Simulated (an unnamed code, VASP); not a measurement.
# Bi2S2O in two plane-wave programs, part 2 of 2

One calculation is typed for both programs; each brings its own data sets and cutoff. How far apart do they land? The cell is taken from a series of VASP runs on this material, whose earlier steps may have relaxed, scaled or displaced it; both programs get it as it stands. Other levels of theory on this material are compared in a session of their own.

VASP 6.6.1 and the unnamed code.

So far: The starting structure; the unnamed code: band structure, LDA, spin-orbit coupling.

## 3. VASP: band structure, LDA, spin-orbit coupling

Level of this step: LDA, spin-orbit coupling; plane waves and PAW (Bi_d, S, O) (VASP).

The same cell, functional (in two slightly different forms), mesh and smearing now go to VASP, with its own data sets and cutoff.

Lines of VASP's logs that name or quote its potential files are left out.

INCAR

```
SYSTEM = Bi2S2O
PREC = Accurate
ENCUT = 460
EDIFF = 1E-06
NELM = 100
ISMEAR = 0
SIGMA = 0.03
LREAL = .FALSE.
ALGO = Normal
GGA = CA
LNONCOLLINEAR = .TRUE.
MAGMOM = 0 0 0 0 0 0 0 0 0 0 0 0 0 0 0 0 0 0 0 0 0 0 0 0 0 0 0 0 0 0
NBANDS = 118
GGA_COMPAT = .FALSE.
LASPH = .TRUE.
LSORBIT = .TRUE.
LORBIT = 11
LWAVE = .FALSE.
LCHARG = .FALSE.
KPAR = 8
NCORE = 2
```

POSCAR

```
Bi2S2O
1.0
    3.9609000000      0.0000000000      0.0000000000
    0.0000000000      3.9609000000      0.0000000000
    0.0000000000      0.0000000000     13.8024000000
Bi S O
4 4 2
Direct
    0.0000000000      0.5000000000      0.4101039799
    0.5000000000      0.0000000000      0.5898960201
    0.5000000000      0.0000000000      0.1322011462
    0.0000000000      0.5000000000      0.8677988538
    0.5000000000      0.0000000000      0.3141311140
    0.0000000000      0.5000000000      0.6858688860
    0.0000000000      0.5000000000      0.1058288057
    0.5000000000      0.0000000000      0.8941711943
    0.5000000000      0.5000000000      0.5000000000
    0.0000000000      0.0000000000      0.5000000000
```

KPOINTS

```
Automatic mesh
0
Gamma
6 6 2
0 0 0
```

KPOINTS_OPT

```
Line mode
8
Line-mode
Reciprocal
  0.00000000   0.00000000   0.00000000 GAMMA
  0.00000000   0.50000000   0.00000000 X

  0.00000000   0.50000000   0.00000000 X
  0.50000000   0.50000000   0.00000000 M

  0.50000000   0.50000000   0.00000000 M
  0.00000000   0.00000000   0.00000000 GAMMA

  0.00000000   0.00000000   0.00000000 GAMMA
  0.00000000   0.00000000   0.50000000 Z

  0.00000000   0.00000000   0.50000000 Z
  0.00000000   0.50000000   0.50000000 R

  0.00000000   0.50000000   0.50000000 R
  0.50000000   0.50000000   0.50000000 A

  0.50000000   0.50000000   0.50000000 A
  0.00000000   0.00000000   0.50000000 Z

  0.00000000   0.50000000   0.00000000 X
  0.00000000   0.50000000   0.50000000 R

  0.50000000   0.50000000   0.00000000 M
  0.50000000   0.50000000   0.50000000 A
```

PAW data sets: Bi_d, S and O (LDA family, release 64).

The run is started by

```
> mpirun -np 16 vasp_ncl
```

Numbers of over 12 decimals in the logs are rounded to 6 here.

Log:

```text
[banner, memory and clock lines left out]
running   16 mpi-ranks, on    1 nodes
 distrk:  each k-point on    2 cores,    8 groups
 distr:  one band on    2 cores,    1 groups

 POSCAR found type information on POSCAR BiS O
 POSCAR found :  3 types and      10 ions
 LDA part: xc-table for (Slater(with rela. corr.)+CA(PZ))
 , standard interpolation
 POSCAR, INCAR and KPOINTS ok, starting setup
 FFT: planning ... GRIDC
 FFT: planning ... GRID_SOFT
 FFT: planning ... GRID
 WAVECAR not read
 entering main loop
       N       E                     dE             d eps       ncg     rms          rms(c)
DAV:   1     0.118852704289E+04    0.11885E+04   -0.41629E+04  4816   0.170E+03
DAV:   2     0.160456147809E+03   -0.10281E+04   -0.99322E+03  4888   0.484E+02
DAV:   3    -0.431145580047E+02   -0.20357E+03   -0.19162E+03  5424   0.226E+02
DAV:   4    -0.620383019722E+02   -0.18924E+02   -0.18293E+02  5712   0.647E+01
DAV:   5    -0.630029080247E+02   -0.96461E+00   -0.95662E+00  6312   0.146E+01    0.147E+01
DAV:   6    -0.577757388169E+02    0.52272E+01   -0.18347E+01  7056   0.318E+01    0.799E+00
DAV:   7    -0.577319286990E+02    0.43810E-01   -0.43996E+00  5392   0.918E+00    0.535E+00
DAV:   8    -0.577560630566E+02   -0.24134E-01   -0.15732E+00  6224   0.483E+00    0.222E+00
DAV:   9    -0.577025289222E+02    0.53534E-01   -0.13242E-01  6512   0.243E+00    0.424E-01
DAV:  10    -0.577066326934E+02   -0.41038E-02   -0.58952E-02  5176   0.961E-01    0.167E-01
DAV:  11    -0.577067861962E+02   -0.15350E-03   -0.30120E-03  7248   0.251E-01    0.937E-02
DAV:  12    -0.577067892781E+02   -0.30818E-05   -0.23004E-04  6608   0.648E-02    0.426E-02
DAV:  13    -0.577068006746E+02   -0.11397E-04   -0.38133E-05  5768   0.348E-02    0.181E-02
DAV:  14    -0.577068031285E+02   -0.24539E-05   -0.12703E-05  5696   0.190E-02    0.112E-02
DAV:  15    -0.577068027134E+02    0.41515E-06   -0.16463E-06  4288   0.660E-03
   1 F= -.57706803E+02 E0= -.57706803E+02  d E =-.106843E-25  mag=    -0.0000    -0.0000     0.0000
 Start KPOINTS_OPT (optional k-point list driver)
k-point batch [1-20\72]
       N       E                     dE             ncg
DAV:   1     0.109554534023E+05   -0.29295E+05     4808
DAV:   2    -0.949841164738E+04   -0.20454E+05     4816
DAV:   3    -0.135028519473E+05   -0.40044E+04     5494
DAV:   4    -0.138647104321E+05   -0.36186E+03     5712
DAV:   5    -0.138835711677E+05   -0.18861E+02     6424
DAV:   6    -0.138841260473E+05   -0.55488E+00     6880
DAV:   7    -0.138841444488E+05   -0.18401E-01     7272
DAV:   8    -0.138841449722E+05   -0.52348E-03     6912
DAV:   9    -0.138841449992E+05   -0.26932E-04     5728
DAV:  10    -0.138841450003E+05   -0.11728E-05     3776
DAV:  11    -0.138841450005E+05   -0.19809E-06     3480
[...]
k-point batch [61-72\72]
       N       E                     dE             ncg
DAV:   1     0.176234180309E+05   -0.27790E+05     2920
DAV:   2     0.522907442942E+04   -0.12394E+05     2968
DAV:   3     0.291143482443E+04   -0.23176E+04     3306
DAV:   4     0.271243386093E+04   -0.19900E+03     3320
DAV:   5     0.270153903347E+04   -0.10895E+02     3888
DAV:   6     0.270119889684E+04   -0.34014E+00     4096
DAV:   7     0.270118835131E+04   -0.10546E-01     4408
DAV:   8     0.270118803549E+04   -0.31582E-03     4144
DAV:   9     0.270118801738E+04   -0.18112E-04     3456
DAV:  10     0.270118801627E+04   -0.11049E-05     2232
DAV:  11     0.270118801613E+04   -0.14730E-06     2088
```

Parts of OUTCAR (step 3):

```text
ion  position               nearest neighbor table
   1  0.000  0.500  0.410-   9 2.34  10 2.34  10 2.34   9 2.34   5 3.10   5 3.10   5 3.10   5 3.10
                             2 3.74   2 3.74   2 3.74   2 3.74
   2  0.500  0.000  0.590-   9 2.34  10 2.34   9 2.34  10 2.34   6 3.10   6 3.10   6 3.10   6 3.10
                             1 3.74   1 3.74   1 3.74   1 3.74
   3  0.500  0.000  0.132-   5 2.51   7 2.82   7 2.82   7 2.82   7 2.82   8 3.29
   4  0.000  0.500  0.868-   6 2.51   8 2.82   8 2.82   8 2.82   8 2.82   7 3.29
   5  0.500  0.000  0.314-   3 2.51   1 3.10   1 3.10   1 3.10   1 3.10
   6  0.000  0.500  0.686-   4 2.51   2 3.10   2 3.10   2 3.10   2 3.10
   7  0.000  0.500  0.106-   3 2.82   3 2.82   3 2.82   3 2.82   4 3.29
   8  0.500  0.000  0.894-   4 2.82   4 2.82   4 2.82   4 2.82   3 3.29
   9  0.500  0.500  0.500-   1 2.34   2 2.34   2 2.34   1 2.34
  10  0.000  0.000  0.500-   1 2.34   2 2.34   1 2.34   2 2.34

  LATTYP: Found a simple tetragonal cell.
 ALAT       =     3.9609000000
 C/A-ratio  =     3.4846625767

 Subroutine GETGRP returns: Found 16 space group operations
 (whereof  8 operations were pure point group operations)

The static configuration has the point symmetry D_2d.
 The point group associated with its full space group is D_4h.

 Found     20 irreducible k-points:

   k-points           NKPTS =     20   k-points in BZ     NKDIM =     20   number of bands    NBANDS=    118

   dimension x,y,z NGX =    28 NGY =   28 NGZ =   98
   dimension x,y,z NGXF=    56 NGYF=   56 NGZF=  196

   ENCUT  =  460.0 eV  33.81 Ry    5.81 a.u.   6.93  6.93 24.14*2*pi/ulx,y,z

   NELECT =      96.0000    total number of electrons

 k-points in reciprocal lattice and weights: Automatic mesh
   0.00000000  0.00000000  0.00000000       0.014
   0.16666667  0.00000000  0.00000000       0.056
   0.33333333  0.00000000  0.00000000       0.056
   0.50000000  0.00000000  0.00000000       0.028
   0.16666667  0.16666667  0.00000000       0.056
   0.33333333  0.16666667  0.00000000       0.111
   0.50000000  0.16666667  0.00000000       0.056
   0.33333333  0.33333333  0.00000000       0.056
   0.50000000  0.33333333  0.00000000       0.056
[...]
0.50000000  0.33333333  0.50000000       0.056
   0.50000000  0.50000000  0.50000000       0.014

 average (electrostatic) potential at core
       1-104.7957       2-104.7957       3-104.9905       4-104.9905       5 -85.2566
       6 -85.2566       7 -85.7432       8 -85.7432       9 -70.1771      10 -70.1771

 E-fermi :   5.8284

 k-point     1 :       0.0000    0.0000    0.0000
  band No.  band energies     occupation
    ...
     92       4.7362      1.00000
     93       4.7609      1.00000
     94       4.7609      1.00000
     95       4.8381      1.00000
     96       4.8381      1.00000
     97       6.7147      0.00000
     98       6.7147      0.00000
     99       7.3519      0.00000
    100       7.3519      0.00000
    101       8.5566      0.00000
    ...

 k-point     2 :       0.1667    0.0000    0.0000
  band No.  band energies     occupation
    ...
     92       4.7354      1.00000
     93       4.8283      1.00000
     94       4.8283      1.00000
     95       4.8909      1.00000
     96       4.8909      1.00000
     97       7.5190      0.00000
     98       7.5190      0.00000
     99       7.7559      0.00000
    100       7.7559      0.00000
    101       8.0658      0.00000
    ...

 k-point     3 :       0.3333    0.0000    0.0000
  band No.  band energies     occupation
    ...
     92       4.9254      1.00000
     93       5.0820      1.00000
     94       5.0820      1.00000
     95       5.2020      1.00000
     96       5.2020      1.00000
     97       6.8652      0.00000
     98       6.8652      0.00000
     99       7.2008      0.00000
    100       7.2008      0.00000
    101       7.9818      0.00000
    ...

  Total       -4.0810736     -4.0810736     -1.9870809      0.0000000      0.0000000     -0.0000000
  in kB      -30.1955293    -30.1955293    -14.7022488      0.0000000      0.0000000     -0.0000000
  external PRESSURE =     -25.0311025 kB  Pullay stress =       0.0000000 kB

  energy-cutoff  :      460.00
  volume of cell :      216.54
      direct lattice vectors                 reciprocal lattice vectors
     3.960900000  0.000000000  0.000000000     0.252467873  0.000000000  0.000000000
     0.000000000  3.960900000  0.000000000     0.000000000  0.252467873  0.000000000
     0.000000000  0.000000000 13.802400000     0.000000000  0.000000000  0.072451168

 POSITION                                       TOTAL-FORCE (eV/Angst)
 -----------------------------------------------------------------------------------
      0.00000      1.98045      5.66042        -0.000000      0.000000     -0.107904
      1.98045      0.00000      8.14198        -0.000000      0.000000      0.107904
      1.98045      0.00000      1.82469         0.000000      0.000000     -0.043448
      0.00000      1.98045     11.97771        -0.000000      0.000000      0.043448
      1.98045      0.00000      4.33576         0.000000      0.000000      0.072500
      0.00000      1.98045      9.46664        -0.000000     -0.000000     -0.072500
      0.00000      1.98045      1.46069        -0.000000      0.000000      0.035862
      1.98045      0.00000     12.34171         0.000000      0.000000     -0.035862
      1.98045      1.98045      6.90120        -0.000000     -0.000000      0.000000
      0.00000      0.00000      6.90120        -0.000000      0.000000      0.000000
 -----------------------------------------------------------------------------------
    total drift:                                0.000000      0.000000      0.000000

  FREE ENERGIE OF THE ION-ELECTRON SYSTEM (eV)
  ---------------------------------------------------
  free  energy   TOTEN  =       -57.7068027134 eV

  energy  without entropy=      -57.7068027134  energy(sigma->0) =      -57.70680271

 Spin-Orbit-Coupling matrix elements
 Ion:    1  E_soc:     -1.0646974
 Ion:    2  E_soc:     -1.0646974
 Ion:    3  E_soc:     -1.3257181
 Ion:    4  E_soc:     -1.3257181
 Ion:    5  E_soc:     -0.0053050
 Ion:    6  E_soc:     -0.0053050
 Ion:    7  E_soc:     -0.0032721
 Ion:    8  E_soc:     -0.0032721
 Ion:    9  E_soc:     -0.0008492
 Ion:   10  E_soc:     -0.0008492

 total charge
# of ion       s       p       d       tot
------------------------------------------
    1        1.632   0.897  10.012  12.540
    2        1.632   0.897  10.012  12.540
    3        1.602   1.101   9.978  12.681
    4        1.602   1.101   9.978  12.681
    5        1.354   2.330   0.000   3.683
    6        1.354   2.330   0.000   3.683
    7        1.361   2.306   0.000   3.667
    8        1.361   2.306   0.000   3.667
    9        1.578   3.370   0.000   4.948
   10        1.578   3.370   0.000   4.948
--------------------------------------------------
tot         15.051  20.009  39.979  75.039

 magnetization (x)
# of ion       s       p       d       tot
------------------------------------------
    1       -0.000  -0.000   0.000  -0.000
    2       -0.000  -0.000   0.000  -0.000
    3        0.000   0.000   0.000   0.000
    4        0.000   0.000   0.000   0.000
    5        0.000   0.000   0.000   0.000
    6        0.000   0.000   0.000   0.000
    7        0.000   0.000   0.000   0.000
    8        0.000   0.000   0.000   0.000
    9        0.000   0.000   0.000   0.000
   10        0.000   0.000   0.000   0.000
--------------------------------------------------
tot         -0.000  -0.000   0.000  -0.000

 magnetization (y)
# of ion       s       p       d       tot
------------------------------------------
    1        0.000  -0.000   0.000  -0.000
    2        0.000   0.000   0.000   0.000
    3        0.000   0.000   0.000   0.000
    4        0.000   0.000   0.000   0.000
    5        0.000   0.000   0.000   0.000
    6        0.000   0.000   0.000   0.000
    7        0.000   0.000   0.000   0.000
    8        0.000   0.000   0.000   0.000
    9       -0.000   0.000   0.000  -0.000
   10        0.000   0.000   0.000   0.000
--------------------------------------------------
tot          0.000   0.000   0.000   0.000

 magnetization (z)
# of ion       s       p       d       tot
------------------------------------------
    1        0.000  -0.000   0.000   0.000
    2        0.000  -0.000   0.000   0.000
    3       -0.000  -0.000   0.000  -0.000
    4       -0.000  -0.000   0.000  -0.000
    5        0.000   0.000   0.000   0.000
    6        0.000   0.000   0.000   0.000
    7       -0.000   0.000   0.000  -0.000
    8        0.000  -0.000   0.000  -0.000
    9        0.000  -0.000   0.000  -0.000
   10       -0.000  -0.000   0.000  -0.000
--------------------------------------------------
tot          0.000  -0.000   0.000  -0.000

[... 3 further parts left out ...]
```

The run ends at a pressure of -2.50 GPa, with forces up to 0.11 eV/Å.

## 4. Side by side

Known differences besides the potentials themselves: spin-orbit coupling enters by fully relativistic files in the unnamed code and inside the spheres in VASP; the two LDA forms differ slightly; the cutoff is 420 eV in the unnamed code and 460 eV in VASP; VASP's log shows a relativistic correction to its local exchange, the unnamed code's none. Total energies have different zeros and are not compared.

The two programs side by side:

```
                                        quantity  unnamed  VASP  difference
                                  pressure (GPa)   -2.48  -2.50       +0.03
pressure without the unnamed code's Pulay correction (GPa)   -2.65  -2.50       -0.15
                   gap over the path points (eV)   0.498  0.560      -0.062
```

Forces (eV/Å; atoms numbered as in POSCAR):

```
atom       unnamed x, y, z          VASP x, y, z
 Bi1  0.000, 0.000, -0.077  0.000, 0.000, -0.108
 Bi2   0.000, 0.000, 0.077   0.000, 0.000, 0.108
 Bi3  0.000, 0.000, -0.040  0.000, 0.000, -0.043
 Bi4   0.000, 0.000, 0.040   0.000, 0.000, 0.043
  S5   0.000, 0.000, 0.079   0.000, 0.000, 0.072
  S6  0.000, 0.000, -0.079  0.000, 0.000, -0.072
  S7   0.000, 0.000, 0.045   0.000, 0.000, 0.036
  S8  0.000, 0.000, -0.045  0.000, 0.000, -0.036
  O9   0.000, 0.000, 0.000   0.000, 0.000, 0.000
 O10   0.000, 0.000, 0.000   0.000, 0.000, 0.000
```

Levels at points of the path, from each program's valence-band top (eV; 8 filled, then empty):

```
k (reciprocal lattice)                                                                        unnamed                                                                           VASP
     0.000 0.000 0.000  -0.96 -0.96 -0.89 -0.89 -0.86 -0.86 -0.79 -0.79 1.02 1.02 1.63 1.63 2.81 2.81  -0.98 -0.98 -0.89 -0.89 -0.86 -0.86 -0.78 -0.78 1.09 1.09 1.73 1.73 2.94 2.94
     0.000 0.143 0.000  -1.04 -1.04 -0.88 -0.88 -0.81 -0.81 -0.73 -0.73 1.65 1.65 1.94 1.94 2.45 2.45  -1.04 -1.04 -0.88 -0.88 -0.80 -0.80 -0.73 -0.73 1.74 1.74 2.05 2.05 2.57 2.57
     0.000 0.286 0.000  -0.86 -0.86 -0.72 -0.72 -0.65 -0.65 -0.62 -0.62 1.52 1.52 1.80 1.80 2.44 2.44  -0.87 -0.87 -0.72 -0.72 -0.64 -0.64 -0.61 -0.61 1.61 1.61 1.91 1.91 2.57 2.57
     0.000 0.429 0.000    -0.69 -0.69 -0.43 -0.43 -0.34 -0.34 0.00 0.00 0.53 0.53 0.86 0.86 1.83 1.83    -0.68 -0.68 -0.42 -0.42 -0.34 -0.34 0.00 0.00 0.60 0.60 0.93 0.93 1.81 1.81
     0.000 0.500 0.000  -0.49 -0.49 -0.49 -0.49 -0.03 -0.03 -0.03 -0.03 0.50 0.50 0.50 0.50 1.78 1.78  -0.48 -0.48 -0.48 -0.48 -0.02 -0.02 -0.02 -0.02 0.56 0.56 0.56 0.56 1.76 1.76
     0.071 0.500 0.000  -0.49 -0.49 -0.48 -0.48 -0.34 -0.34 -0.16 -0.16 0.79 0.79 0.85 0.85 2.12 2.12  -0.48 -0.48 -0.47 -0.47 -0.33 -0.33 -0.16 -0.16 0.86 0.86 0.90 0.90 2.13 2.13
     0.286 0.500 0.000  -1.46 -1.46 -1.45 -1.45 -0.86 -0.86 -0.81 -0.81 2.25 2.25 2.51 2.51 3.15 3.15  -1.46 -1.46 -1.44 -1.44 -0.85 -0.85 -0.81 -0.81 2.36 2.36 2.59 2.59 3.26 3.26
     0.429 0.500 0.000  -1.51 -1.51 -1.50 -1.50 -1.08 -1.08 -1.07 -1.07 2.51 2.51 2.77 2.77 3.26 3.26  -1.51 -1.51 -1.49 -1.49 -1.08 -1.08 -1.08 -1.08 2.61 2.61 2.85 2.85 3.37 3.37
     0.429 0.429 0.000  -1.57 -1.57 -1.44 -1.44 -1.10 -1.10 -0.98 -0.98 2.42 2.42 2.86 2.86 3.16 3.16  -1.57 -1.57 -1.44 -1.44 -1.11 -1.11 -0.98 -0.98 2.53 2.53 2.93 2.93 3.26 3.26
     0.286 0.286 0.000  -1.28 -1.28 -1.12 -1.12 -0.57 -0.57 -0.50 -0.50 1.54 1.54 2.08 2.08 2.25 2.25  -1.27 -1.27 -1.12 -1.12 -0.56 -0.56 -0.50 -0.50 1.65 1.65 2.14 2.14 2.34 2.34
```

The forces differ by 8.5 meV/Å r.m.s., which is 23.3 % of the r.m.s. force of 0.04 eV/Å (both taken over all components). Among the levels compared at these points, filled levels agree within 17 meV and empty ones within 129 meV. The unnamed code's pressure holds a Pulay correction of 0.18 GPa; VASP's holds none.

## 5. Summary of results

| Item | Value |
| --- | --- |
| difference in gap over the path points (band structure, LDA, spin-orbit coupling) | -0.062 eV |
| r.m.s. force difference (band structure, LDA, spin-orbit coupling) | 8.5 meV/Å |

The difference in gap over the path points is -0.062 eV (band structure, LDA, spin-orbit coupling), within the 0.08 eV picked in this series as the mark of a large difference. 10 further runs of this series are not shown here. How closely two codes agree says nothing of how well the functional describes the real material.

[Lines on the potential files, build, host, timing and source positions are cut from VASP's logs without a mark.]

[Logs are printed without paths, hosts, clocks, repeated set-up lines and the standing remarks that a program may print on its own settings, such as how far it seeks lower states.]

[Hosts, paths, dates, database ids (printed as entryN), source tags and the programs' standing remarks are cut or masked in the printed files.]
